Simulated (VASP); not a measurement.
# Re8B15 (a cell with a defect) in VASP: a series of runs, part 2 of 2

VASP 6.6.1. The steps go on from the part before.

**4. Single point, PBE**

Contents of INCAR:

```
SYSTEM = Re8B15
ALGO     = Fast           ! electronic algorithm
EDIFF    = 1E-7           ! SCF threshold, eV
ENCUT    = 520            ! plane-wave cutoff, eV
GGA      = PE             ! functional
ISIF     = 2              ! what is computed and relaxed
ISMEAR   = -1             ! smearing method
LASPH    = .TRUE.         ! aspherical terms in the spheres
LCHARG   = .TRUE.         ! write CHGCAR
LELF     = .TRUE.         ! ELF
LREAL    = Auto         
LVHAR    = .TRUE.       
LWAVE    = .FALSE.        ! write WAVECAR
NBANDS   = 68             ! bands
NELM     = 100            ! most SCF steps
PREC     = Accurate       ! precision mode
SIGMA    = 0.1            ! smearing width, eV
```

Contents of KPOINTS:

```
k-points
0
G
  3 3 2
  0 0 0
```

Contents of POSCAR:

```
Re8B15
1.0
    2.8893180000      5.0044400000      0.0000000000
   -2.8893180000      5.0044400000      0.0000000000
    0.0000000000      0.0000000000      7.4504570000
Re B
8 15
Direct
    0.1693066984      0.1662783021      0.2507362971
    0.3268889868      0.3381996145      0.7534148576
    0.1693098216      0.6676987148      0.2507362971
    0.3306784245      0.8363018969      0.7519510548
    0.6739981857      0.1646464978      0.2488032613
    0.8315815229      0.3365591682      0.7514818219
    0.6702056311      0.6665421368      0.2502669299
    0.8315835435      0.8351483986      0.7514816876
    0.1662911585      0.1669515220      0.5492769101
    0.3340626298      0.3346125866      0.0520130510
    0.1655820306      0.1692486398      0.9557075492
    0.1662935884      0.6700401473      0.5492766417
    0.3321744977      0.8355569568      0.0488272062
    0.1655837003      0.6684542739      0.9557084888
    0.3350381274      0.8341254553      0.4557319101
    0.5004416461      0.2514250962      0.5011081871
    0.8353043819      0.3335946358      0.0465092276
    0.6668255079      0.1682327604      0.9502062759
    0.8345959997      0.3358918072      0.4529416115
    0.6658517016      0.6687201986      0.5464874168
    0.8353056683      0.8343888430      0.0465107040
    0.6687160431      0.6672869862      0.9533898390
    0.8345950345      0.8328029161      0.4529409404
```

Potentials or basis: VASP PAW PBE potentials, release 64 (Re, B).

Run with:

```bash
$ cat potpaw_PBE.64/Re/POTCAR potpaw_PBE.64/B/POTCAR > POTCAR
$ mpirun -np 1 vasp_std > vasp.out
```

OUTCAR:

```text
SYSTEM = Re8B15
   EDIFF = 1E-7
   ENCUT = 520
   GGA = PE
   ISIF = 2
   ISMEAR = -1
   LASPH = .TRUE.
   LREAL = Auto
   NELM = 100
   PREC = Accurate

 ion  position               nearest neighbor table
   1  0.169  0.166  0.251-  11 2.20   9 2.22  10 2.23  13 2.24  19 2.25  15 2.26  17 2.26   5 2.87
                             3 2.88   7 2.89   7 2.89   3 2.90   5 2.91
   2  0.327  0.338  0.753-  16 2.07  10 2.22  14 2.24  11 2.24  18 2.25  12 2.25   9 2.25   8 2.87
                             6 2.87   4 2.89   4 2.89   6 2.91   8 2.91
   3  0.169  0.668  0.251-  14 2.20  12 2.22  10 2.23  13 2.24  23 2.25  15 2.26  21 2.26   5 2.87
                             1 2.88   7 2.89   7 2.89   1 2.90   5 2.91
   4  0.331  0.836  0.752-  15 2.21  13 2.21  12 2.24   9 2.24  14 2.25  11 2.25  22 2.26  20 2.27
[... 774 lines left out ...]
  external PRESSURE =      54.8522153 kB  Pullay stress =       0.0000000 kB

 VOLUME and BASIS-vectors are now :
 -----------------------------------------------------------------------------
  energy-cutoff  :      520.00
  volume of cell :      215.46
      direct lattice vectors                 reciprocal lattice vectors
     2.889318000  5.004440000  0.000000000     0.173051218  0.099911279  0.000000000
    -2.889318000  5.004440000  0.000000000    -0.173051218  0.099911279  0.000000000
     0.000000000  0.000000000  7.450457000     0.000000000  0.000000000  0.134219955

 POSITION                                       TOTAL-FORCE (eV/Angst)
 -----------------------------------------------------------------------------------
      0.00875      1.67941      1.86810         0.015653      0.014739     -0.006800
     -0.03268      3.32840      5.61328         0.002960      0.001709     -0.060751
     -1.44000      4.18876      1.86810         0.020591      0.006187     -0.006800
     -1.46091      5.84008      5.60238         0.041219      0.023798     -0.025415
      1.47168      4.19695      1.85370        -0.002991     -0.001727      0.060106
      1.43028      5.84589      5.59888        -0.016257     -0.013020      0.004795
[... 15 lines left out ...]
      0.00413      6.68595      7.10319         0.040292      0.023263     -0.016407
      0.00518      8.34439      3.37462        -0.027587     -0.001754      0.013094
 -----------------------------------------------------------------------------------
    total drift:                                0.001174     -0.006009     -0.014344

  FREE ENERGIE OF THE ION-ELECTRON SYSTEM (eV)
  ---------------------------------------------------
  free  energy   TOTEN  =      -206.1713999559 eV

  energy  without entropy=     -206.0202569091  energy(sigma->0) =     -206.09582843
```

OSZICAR:

```text
N       E                     dE             d eps       ncg     rms          rms(c)
DAV:   1     0.147964401729E+04    0.14796E+04   -0.34496E+04  1688   0.170E+03
DAV:   2     0.296912244511E+02   -0.14500E+04   -0.13466E+04  1968   0.133E+03
DAV:   3    -0.191175668788E+03   -0.22087E+03   -0.19855E+03  2144   0.622E+02
[... 18 lines left out ...]
RMM:  22    -0.206171398571E+03   -0.21348E-05   -0.20178E-05  1376   0.104E-02    0.327E-03
RMM:  23    -0.206171399209E+03   -0.63768E-06   -0.74631E-06  1276   0.132E-02    0.273E-03
RMM:  24    -0.206171399696E+03   -0.48751E-06   -0.42479E-06  1272   0.144E-02    0.321E-03
RMM:  25    -0.206171399877E+03   -0.18119E-06   -0.17752E-06  1200   0.125E-02    0.157E-03
RMM:  26    -0.206171399956E+03   -0.78640E-07   -0.99862E-07  1138   0.117E-02
   1 F= -.20617140E+03 E0= -.20609583E+03  d E =-.151143E+00
```

stdout:

```text
POSCAR found type information on POSCAR ReB
 POSCAR found :  2 types and      23 ions
 scaLAPACK will be used
 LDA part: xc-table for (Slater+PW92), standard interpolation
 POSCAR, INCAR and KPOINTS ok, starting setup
 FFT: planning ... GRIDC
 FFT: planning ... GRID_SOFT
 FFT: planning ... GRID
 WAVECAR not read
 entering main loop
WARNING in EDDRMM: call to ZHEGV failed, returncode =   8  4     43
```

Wall time 9.5 min (1 thread of AMD EPYC 7R13 (Zen 3), shared host); peak memory 0.35 GiB.

Results:

| Quantity | Value |
| --- | --- |
| Free energy | -206.1714 eV |
| Pressure | 5.5 GPa |
| Largest force | 0.061 eV/Å |
| Band gap on the k mesh | none (metal or under the smearing width) |

Forces in eV/Å, atoms in the order of the input:
```
Re   0.016  0.015 -0.007
Re   0.003  0.002 -0.061
Re   0.021  0.006 -0.007
Re   0.041  0.024 -0.025
Re  -0.003 -0.002  0.060
Re  -0.016 -0.013  0.005
Re  -0.040 -0.023  0.024
Re  -0.019 -0.008  0.005
B    0.015  0.023 -0.011
B   -0.008 -0.005  0.009
B   -0.028 -0.024  0.023
B    0.027  0.002 -0.011
B   -0.042 -0.024  0.017
B   -0.035 -0.012  0.023
B    0.024  0.014  0.024
B    0.000  0.000  0.000
B    0.028  0.024 -0.023
B    0.009  0.005 -0.007
B   -0.015 -0.023  0.013
B   -0.025 -0.014 -0.025
B    0.035  0.012 -0.023
B    0.040  0.023 -0.016
B   -0.028 -0.002  0.013
```

Stress tensor (GPa, compression positive):
```
-0.81 -2.93 -2.93
-2.93  2.58 -1.69
-2.93 -1.69 14.68
```

Levels at points of the mesh, in eV from the Fermi level:
```csv
k point,band 47,band 48,band 49,band 50,band 51,band 52,band 53,band 54
"(0.00, 0.00, 0.00)",-0.94,-0.60,-0.59,-0.42,0.24,0.46,0.54,2.76
"(0.00, 0.00, 0.50)",-0.53,-0.40,-0.20,0.07,2.08,2.15,2.22,2.36
```

Caveat: the k mesh is coarse (spacing up to 0.42 Å⁻¹), so the values aren't converged.

**5. Single point, PBE**

Contents of INCAR:

```
PREC = Accurate
ENCUT = 520
EDIFF = 1E-7
ISMEAR = -1
SIGMA = 0.1
LREAL = Auto
LASPH = T
NELM = 60
ALGO = Fast
ISIF = 2
LWAVE = F
LCHARG = F
GGA = PE
NBANDS = 68
```

Contents of KPOINTS:

```
regular mesh
0
Gamma
  3 3 2
```

Contents of POSCAR:

```
Re8B15
1.0
    2.8893180000      5.0044400000      0.0000000000
   -2.8893180000      5.0044400000      0.0000000000
    0.0000000000      0.0000000000      7.4504570000
Re B
8 15
Direct
    0.1694032419      0.1690941724      0.2517289879
    0.3272401087      0.3380125470      0.7552547448
    0.1694052261      0.6647650307      0.2517291221
    0.3306326668      0.8363142844      0.7506252301
    0.6750000870      0.1641331627      0.2519564907
    0.8327839425      0.3374940506      0.7513541787
    0.6701073221      0.6665795000      0.2499446678
    0.8327850620      0.8329875319      0.7513541787
    0.1689797617      0.1685730914      0.5477457289
    0.3339711377      0.3346467296      0.0512212875
    0.1647709832      0.1695669247      0.9556772155
    0.1689816697      0.6657089251      0.5477455947
    0.3308375515      0.8362139068      0.0480712794
    0.1647718240      0.6689250532      0.9556776182
    0.3337367964      0.8347643745      0.4547499569
    0.4154026223      0.2939320884      0.4776894894
    0.8335765317      0.3346750609      0.0465250655
    0.6655197631      0.1688734957      0.9504932382
    0.8369494745      0.3367490812      0.4527455161
    0.6651279359      0.6690696966      0.5459287934
    0.8335770833      0.8350134084      0.0465257366
    0.6659081952      0.6686790913      0.9532624643
    0.8369491834      0.8295685489      0.4527451135
```

Run with:

```bash
$ cat potpaw_PBE.64/Re/POTCAR potpaw_PBE.64/B/POTCAR > POTCAR
$ mpirun -np 1 vasp_std > vasp.out
```

Wall time 14 min (1 thread of AMD EPYC 7R13 (Zen 3), shared host); peak memory 0.34 GiB.

Results (log left out):

```
Free energy            : -206.6830 eV
Pressure               : 5.0 GPa
Largest force          : 1.901 eV/Å
Band gap on the k mesh : none (metal or under the smearing width)
```

Forces in eV/Å, atoms in the order of the input:
```
Re   0.031  0.100  0.069
Re   0.069  0.040  0.039
Re   0.102 -0.024  0.069
Re   0.072  0.042 -0.015
Re   0.106  0.061  0.194
Re   0.080  0.064  0.032
Re   0.024  0.014  0.040
Re   0.096  0.037  0.032
B    0.101  0.174 -0.032
B    0.083  0.048  0.005
B    0.036 -0.001  0.055
B    0.202  0.000 -0.032
B    0.017  0.010  0.005
B    0.018  0.032  0.055
B    0.062  0.036  0.022
B   -1.523 -0.880 -0.722
B    0.062  0.042  0.012
B    0.042  0.024  0.047
B    0.071  0.084  0.046
B    0.033  0.019 -0.001
B    0.067  0.033  0.012
B    0.041  0.023  0.017
B    0.108  0.019  0.046
```

Stress tensor (GPa, compression positive):
```
 0.46 -1.66 -2.39
-1.66  2.37 -1.38
-2.39 -1.38 12.11
```

Levels at points of the mesh, in eV from the Fermi level:
| k point | band 48 | band 49 | band 50 | band 51 | band 52 | band 53 |
| --- | --- | --- | --- | --- | --- | --- |
| (0.00, 0.00, 0.00) | -0.74 | -0.47 | -0.21 | 0.03 | 0.46 | 0.52 |
| (0.00, 0.00, 0.50) | -0.32 | -0.24 | 0.22 | 2.07 | 2.11 | 2.20 |

Caveat: the k mesh is coarse (spacing up to 0.42 Å⁻¹), so the values aren't converged. Spin-orbit coupling is left out, which matters for the levels of Re.

**6. Single point, PBE**

Contents of INCAR:

```
SYSTEM = Re8B15
PREC     = Accurate       ! precision mode
ENCUT    = 520            ! plane-wave cutoff, eV
EDIFF    = 1E-6           ! SCF threshold, eV
ISMEAR   = -1             ! smearing method
SIGMA    = 0.1            ! smearing width, eV
LREAL    = Auto         
LASPH    = .True.         ! aspherical terms in the spheres
NELM     = 60             ! most SCF steps
ALGO     = Fast           ! electronic algorithm
ISIF     = 2              ! what is computed and relaxed
LWAVE    = .False.        ! write WAVECAR
LCHARG   = .False.        ! write CHGCAR
GGA      = PE             ! functional
NBANDS   = 68             ! bands
```

Contents of KPOINTS:

```
Automatic mesh
0
Gamma
  3 3 2
  0 0 0
```

Contents of POSCAR:

```
Re8B15
1.0
    2.8893180000      5.0044400000      0.0000000000
   -2.8893180000      5.0044400000      0.0000000000
    0.0000000000      0.0000000000      7.4504570000
Re B
8 15
Direct
    0.1656010812      0.1710303901      0.2505568450
    0.3295177217      0.3368651303      0.7520984283
    0.1655977249      0.6666100746      0.2505563082
    0.3337380895      0.8347500930      0.7490301602
    0.6670697838      0.1680804029      0.2561765003
    0.8358461730      0.3368640603      0.7521003074
    0.6700214479      0.6666092240      0.2505561739
    0.8358435110      0.8305443366      0.7520982941
    0.1673584201      0.1675048214      0.5469065857
    0.3350762967      0.3340822905      0.0478806871
    0.1669308775      0.1683647799      0.9544274935
    0.1673633107      0.6683763525      0.5469048409
    0.3337380235      0.8347517576      0.0470329538
    0.1669249234      0.6679473100      0.9544254802
    0.3337417379      0.8347492421      0.4534759411
    0.3311398704      0.3360510640      0.4545403054
    0.8330678722      0.3340822984      0.0478836399
    0.6670708723      0.1680891057      0.9510556198
    0.8350336711      0.3360422136      0.4545417818
    0.6664911533      0.6683704895      0.5469051093
    0.8330635523      0.8360978324      0.0478825661
    0.6673495563      0.6679496979      0.9544242722
    0.8350353017      0.8321602287      0.4545350708
```

Potentials or basis: VASP PAW PBE potentials, release 64 (Re, B).

Run with:

```bash
$ cat potpaw_PBE.64/Re/POTCAR potpaw_PBE.64/B/POTCAR > POTCAR
$ mpirun -np 1 vasp_std > vasp.out
```

OUTCAR:

```text
SYSTEM = Re8B15
   PREC = Accurate
   ENCUT = 520
   EDIFF = 1E-6
   ISMEAR = -1
   LREAL = Auto
   LASPH = .True.
   NELM = 60
   ISIF = 2
   GGA = PE

 ion  position               nearest neighbor table
   1  0.166  0.171  0.251-  11 2.21   9 2.21  16 2.25  19 2.25  10 2.25  17 2.25  15 2.26  13 2.27
                             3 2.86   7 2.86   5 2.89   5 2.89   7 2.91   3 2.91
   2  0.330  0.337  0.752-  10 2.20  16 2.22  14 2.24  11 2.24  18 2.25  12 2.26   9 2.26   6 2.85
                             8 2.85   4 2.89   4 2.89   8 2.93   6 2.93
   3  0.166  0.667  0.251-  14 2.21  12 2.21  23 2.25  16 2.25  10 2.25  21 2.25  15 2.26  13 2.27
[... 904 lines left out ...]
  Total        4.4846285      4.4811337     11.2098400      0.0025917     -0.0032774     -0.0016289
  in kB       33.3482708     33.3222829     83.3578026      0.0192723     -0.0243712     -0.0121126
  external PRESSURE =      50.0094521 kB  Pullay stress =       0.0000000 kB

 VOLUME and BASIS-vectors are now :
 -----------------------------------------------------------------------------
  energy-cutoff  :      520.00
  volume of cell :      215.46
      direct lattice vectors                 reciprocal lattice vectors
     2.889318000  5.004440000  0.000000000     0.173051218  0.099911279  0.000000000
    -2.889318000  5.004440000  0.000000000    -0.173051218  0.099911279  0.000000000
     0.000000000  0.000000000  7.450457000     0.000000000  0.000000000  0.134219955

 POSITION                                       TOTAL-FORCE (eV/Angst)
 -----------------------------------------------------------------------------------
     -0.01569      1.68465      1.86676         0.004918     -0.003607     -0.003794
     -0.02123      3.33487      5.60348         0.017899      0.011354     -0.020268
     -1.44758      4.16473      1.86676        -0.000732      0.003518     -0.003080
     -1.44758      5.84763      5.58062        -0.000168      0.000350      0.003101
      1.44174      4.17946      1.90863         0.000996      0.001318      0.035567
      1.44172      5.86876      5.60349        -0.000695     -0.018351     -0.015250
[... 15 lines left out ...]
     -0.00173      6.68242      7.11090        -0.000891     -0.002101      0.014850
      0.00831      8.34338      3.38649        -0.012097      0.005419      0.025785
 -----------------------------------------------------------------------------------
    total drift:                                0.006328     -0.020564     -0.010032

  FREE ENERGIE OF THE ION-ELECTRON SYSTEM (eV)
  ---------------------------------------------------
  free  energy   TOTEN  =      -207.2816785964 eV

  energy  without entropy=     -207.1351520027  energy(sigma->0) =     -207.20841530
```

OSZICAR:

```text
N       E                     dE             d eps       ncg     rms          rms(c)
DAV:   1     0.146565928154E+04    0.14657E+04   -0.34729E+04  2120   0.171E+03
DAV:   2     0.323454851346E+02   -0.14333E+04   -0.13257E+04  2472   0.132E+03
DAV:   3    -0.192712687933E+03   -0.22506E+03   -0.20329E+03  2688   0.624E+02
[... 15 lines left out ...]
RMM:  19    -0.207281665183E+03   -0.18665E-04   -0.18494E-04  1938   0.268E-02    0.988E-03
RMM:  20    -0.207281672275E+03   -0.70920E-05   -0.73491E-05  1494   0.294E-02    0.108E-02
RMM:  21    -0.207281676090E+03   -0.38155E-05   -0.34709E-05  1442   0.383E-02    0.150E-02
RMM:  22    -0.207281677782E+03   -0.16920E-05   -0.14620E-05  1435   0.516E-02    0.169E-02
RMM:  23    -0.207281678596E+03   -0.81394E-06   -0.97690E-06  1558   0.478E-02
   1 F= -.20728168E+03 E0= -.20720842E+03  d E =-.146527E+00
```

Run time: 11 min. Hardware: 1 thread of AMD EPYC 7R13 (Zen 3), shared host; peak memory 0.36 GiB.

What came out:

```yaml
Free_energy: -207.2817 eV
Pressure: 5.0 GPa
Largest_force: 0.036 eV/Å
Band_gap_on_the_k_mesh: none (metal or under the smearing width)
```

Forces on the atoms (eV/Å):
```
Re   0.005 -0.004 -0.004
Re   0.018  0.011 -0.020
Re  -0.001  0.004 -0.003
Re   0.000  0.000  0.003
Re   0.001  0.001  0.036
Re  -0.001 -0.018 -0.015
Re  -0.005 -0.003 -0.001
Re  -0.018  0.011 -0.020
B    0.001 -0.001 -0.016
B    0.007  0.004 -0.019
B    0.001 -0.002  0.014
B    0.000  0.000 -0.014
B    0.001 -0.001 -0.018
B    0.001  0.000  0.014
B    0.000 -0.001  0.014
B    0.012  0.006  0.025
B   -0.001 -0.007 -0.021
B   -0.001  0.002  0.015
B    0.000 -0.012  0.024
B    0.000 -0.001 -0.015
B   -0.006  0.004 -0.019
B   -0.001 -0.002  0.015
B   -0.012  0.005  0.026
```

Caveat: the k mesh is coarse (spacing up to 0.42 Å⁻¹), so the values aren't converged. Spin-orbit coupling is left out, which matters for the levels of Re.

**7. Summary**

| cell | gap on the mesh (eV) | pressure (GPa) | largest force (eV/Å) |
| --- | --- | --- | --- |
| P3m1, 9.37 Å³/atom | none | 5.0 | 0.04 |
| Cm, 9.37 Å³/atom | none | 5.0 | 1.90 |
| C2/m, 9.37 Å³/atom | none | 5.5 | 0.06 |

Alike in all rows: task single point; level PBE; potentials or basis VASP PAW PBE potentials, release 64 (Re, B); no spin polarisation; k mesh 3 × 3 × 2; cutoff (eV) 520; smearing fermi-dirac 0.1 eV; the mesh is coarse, so values aren't converged.

Caveats: all runs use coarse meshes.

Absolute energies hang on the potentials; compare differences alone.
